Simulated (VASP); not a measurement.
# HgPt3 (Cmmm) in VASP: single point with PBEsol

Aim: the single point of HgPt3 with PBEsol.

Everything below comes from runs of VASP 6.6.1. Logs are shortened: lines on timing, memory, paths and dates and some standing lists are left out, and cuts for length are marked.

## 1. The cell of the first run

The structure is orthorhombic, space group Cmmm (No. 65). Conventional cell: a = 5.829 Å, b = 7.945 Å, c = 2.906 Å, α = 90.00°, β = 90.00°, γ = 90.00°. Hg (site symmetry mmm) has 10 Pt at 2.86 to 2.91 Å and 2 Hg at 2.91 Å within 3.8 Å. Within 3.8 Å of Pt (site symmetry mmm) lie 10 Pt at 2.86 to 2.91 Å and 2 Hg at 2.91 Å. Pt (site symmetry 2/m) has 4 Hg at 2.86 Å and 8 Pt at 2.86 to 2.91 Å within 3.8 Å.

## 2. Single point, PBEsol

The input, INCAR:

```
  PREC = Accurate
  ENCUT = 500
  EDIFF = 1E-6
  ISMEAR = 0
  SIGMA = 0.1
  LREAL = F
  LASPH = T
  NELM = 120
  ALGO = Normal
  ISIF = 2
  LWAVE = F
  LCHARG = F
  GGA = PS
  NBANDS = 29
  GGA_COMPAT = F
```

The input, KPOINTS:

```
regular mesh
0
Gamma
  5 5 8
```

The input, POSCAR:

```
HgPt3
1.0
    2.9143790000     -3.9725940000      0.0000000000
    2.9143790000      3.9725940000      0.0000000000
    0.0000000000      0.0000000000      2.9056840000
Hg Pt
1 3
Direct
    0.0000000000      0.0000000000      0.0000000000
    0.5000000000      0.5000000000      0.0000000000
    0.0000000000      0.5000000000      0.5000000000
    0.5000000000      0.0000000000      0.5000000000
```

Potentials or basis: VASP PAW PBE potentials, release 64 (Hg, Pt).

The run is started by

```sh
> cat potpaw_PBE.64/Hg/POTCAR potpaw_PBE.64/Pt/POTCAR > POTCAR
> mpirun -np 1 vasp_std > vasp.out
```

OUTCAR:

```text
PREC = Accurate
   ENCUT = 500
   EDIFF = 1E-6
   ISMEAR = 0
   LREAL = F
   LASPH = T
   NELM = 120
   ISIF = 2
   GGA = PS

 ion  position               nearest neighbor table
   1  0.000  0.000  0.000-   3 2.86   4 2.86   3 2.86   4 2.86   3 2.86   3 2.86   4 2.86   4 2.86
                             2 2.91   2 2.91
   2  0.500  0.500  0.000-   3 2.86   4 2.86   3 2.86   4 2.86   4 2.86   4 2.86   3 2.86   3 2.86
                             1 2.91   1 2.91
   3  0.000  0.500  0.500-   1 2.86   2 2.86   1 2.86   2 2.86   1 2.86   1 2.86   2 2.86   2 2.86
                             4 2.91   4 2.91
   4  0.500  0.000  0.500-   1 2.86   2 2.86   1 2.86   2 2.86   2 2.86   2 2.86   1 2.86   1 2.86
                             3 2.91   3 2.91

  LATTYP: Found a base centered orthorhombic cell.
 ALAT       =     5.8287580000
 B/A-ratio  =     1.3631013674
 C/A-ratio  =     0.4985082585

  Lattice vectors:

 A1 = (   2.9143790000,  -3.9725940000,   0.0000000000)
 A2 = (   2.9143790000,   3.9725940000,   0.0000000000)
 A3 = (   0.0000000000,   0.0000000000,   2.9056840000)

Analysis of symmetry for initial positions (statically):
=====================================================================
 Subroutine PRICEL returns:
 Original cell was already a primitive cell.

 Routine SETGRP: Setting up the symmetry group for a
 base centered orthorhombic supercell.

 Subroutine GETGRP returns: Found  8 space group operations
 (whereof  8 operations were pure point group operations)
 out of a pool of  8 trial point group operations.

The static configuration has the point symmetry D_2h.

Analysis of symmetry for dynamics (positions and initial velocities):
=====================================================================
 Subroutine PRICEL returns:
 Original cell was already a primitive cell.

 Routine SETGRP: Setting up the symmetry group for a
 base centered orthorhombic supercell.

 Subroutine GETGRP returns: Found  8 space group operations
 (whereof  8 operations were pure point group operations)
 out of a pool of  8 trial point group operations.

The dynamic configuration has the point symmetry D_2h.

 Subroutine INISYM returns: Found  8 space group operations
 (whereof  8 operations are pure point group operations),
 and found     1 'primitive' translations

----------------------------------------------------------------------------------------

                                     Primitive cell

  volume of cell :      67.2820

  direct lattice vectors                    reciprocal lattice vectors
[... 93 lines left out ...]
   EDIFFG = 0.1E-04   stopping-criterion for IOM
   NSW    =      0    number of steps for IOM
   IBRION =     -1    ionic relax: 0-MD 1-quasi-New 2-CG
   NFREE  =      0    steps in history (QN), initial steepest desc. (CG)
   ISIF   =      2    stress and relaxation
   ISYM   =      2    0-nonsym 1-usesym 2-fastsym
   POTIM  = 0.5000    time-step for ionic-motion
   TEBEG  =    0.0;   TEEND  =   0.0 temperature during run
   PSTRESS=    0.0 pullay stress
   NELECT =      42.0000    total number of electrons
   NUPDOWN=      -1.0000    fix difference up-down
   EMIN   =  10.00;   EMAX   =-10.00  energy-range for DOS
   EFERMI =   0.00;   METHOD = LEGACY
   ISMEAR =     0;   SIGMA  =   0.10  broadening in eV -4-tet -1-fermi 0-gaus
   EFERMI_NEDOS =   21; number of points for ismear=-14 and -15
   IALGO  =     38    algorithm
   IMIX   =      4    mixing-type and parameters
     AMIX     =   0.40;   BMIX     =  1.00
     AMIX_MAG =   1.60;   BMIX_MAG =  1.00
  volume/ion in A,a.u.               =      16.82       113.51
  Fermi-wavevector in a.u.,A,eV,Ry     =   1.399131  2.643974 26.634326  1.957568
  Thomas-Fermi vector in A             =   2.522221
   LORBIT       =      0    0 simple, 1 ext, 2 COOP (PROOUT), +10 PAW based schemes
   GGA     = PS    functional components
   LHFCALC =     F    Hartree Fock is set to
   AEXX    =    0.0000 exact exchange contribution
   IVDW    =     0    specifies the selected vdW correction
   LEPSILON=     F    determine dielectric tensor
   LRPA    =     F    only Hartree local field effects (RPA)
 non-spin polarized calculation
 Gauss-broadening in eV      SIGMA  =   0.10
  energy-cutoff  :      500.00
  volume of cell :       67.28
 maximum number of plane-waves:      1725
   NGX = 17   NGY = 17   NGZ = 11

 number of electron      41.9999999 magnetization

 Free energy of the ion-electron system (eV)
  ---------------------------------------------------
  ext. energy  EPLUGINS =         0.00000000
  ---------------------------------------------------
  free energy    TOTEN  =       -21.32318542 eV

  energy without entropy =      -21.31143830  energy(sigma->0) =      -21.31731186

 E-fermi :   8.0700     XC(G=0): -12.9776

 val. band max:        8.0596380480   @ k =   0.4000   0.4000   0.2500
 cond. band min:       8.0860108092   @ k =  -0.4000   0.4000   0.5000
 fundamental gap:      0.0263727611
 Fermi energy:         8.0699951829

 k-point     1 :       0.0000    0.0000    0.0000
  band No.  band energies     occupation
      1      -1.8213      2.00000
      2      -0.3545      2.00000
      3       0.0692      2.00000
      4       0.3450      2.00000
      5       1.4081      2.00000
      6       1.5540      2.00000
[... 757 lines left out ...]
     28      17.9128      0.00000
     29      19.4827      0.00000

 [... further k-points ...]

------------------------ aborting loop because EDIFF is reached ----------------------------------------

  FORCE on cell =-STRESS in cart. coord.  units (eV):
  Direction    XX          YY          ZZ          XY          YZ          ZX
  --------------------------------------------------------------------------------------
  -------------------------------------------------------------------------------------
  Total       -3.9975041     -3.8969969     -4.5102412      0.0000000      0.0000000      0.0000000
  in kB      -95.1921002    -92.7987346   -107.4018501      0.0000000      0.0000000      0.0000000
  external PRESSURE =     -98.4642283 kB  Pullay stress =       0.0000000 kB

 VOLUME and BASIS-vectors are now :
 -----------------------------------------------------------------------------
  energy-cutoff  :      500.00
  volume of cell :       67.28
      direct lattice vectors                 reciprocal lattice vectors
     2.914379000 -3.972594000  0.000000000     0.171563136 -0.125862346  0.000000000
     2.914379000  3.972594000  0.000000000     0.171563136  0.125862346  0.000000000
     0.000000000  0.000000000  2.905684000     0.000000000  0.000000000  0.344153046

 POSITION                                       TOTAL-FORCE (eV/Angst)
 -----------------------------------------------------------------------------------
      0.00000      0.00000      0.00000         0.000000      0.000000      0.000000
      2.91438      0.00000      0.00000        -0.000000      0.000000      0.000000
      1.45719      1.98630      1.45284         0.000000     -0.000000      0.000000
      1.45719     -1.98630      1.45284         0.000000     -0.000000      0.000000
 -----------------------------------------------------------------------------------
    total drift:                                0.000000      0.000000      0.000000

  FREE ENERGIE OF THE ION-ELECTRON SYSTEM (eV)
  ---------------------------------------------------
  free  energy   TOTEN  =       -21.3231854229 eV

  energy  without entropy=      -21.3114383014  energy(sigma->0) =      -21.31731186
```

Wall time 56 s (1 thread of Intel Xeon 8481C, shared host); peak memory 0.23 GiB.

What came out:

```
Free energy            : -21.3232 eV
Pressure               : -9.8 GPa
Band gap on the k mesh : zero (bands 21 and 22 overlap by 1.42 eV)
```

Stress tensor (GPa, compression positive):
```
 -9.52   0.00   0.00
  0.00  -9.28   0.00
  0.00   0.00 -10.74
```

Levels at points of the mesh, in eV from the Fermi level:
```
           k point  band 18  band 19  band 20  band 21  band 22  band 23  band 24  band 25
(0.00, 0.00, 0.00)    -0.82    -0.69    -0.64     0.14     0.18     0.38     1.83     3.66
(0.00, 0.00, 0.50)    -1.56    -1.43     0.36     0.49     1.39     4.45     5.97     6.82
```

Caveat: the cell stands under tension; the PAW data sets were made with another functional, which shifts forces and pressure a little; spin-orbit coupling is left out, which moves the levels of the heavy elements.

The gap in the log of VASP goes by the Fermi energy; the results here count the filled bands.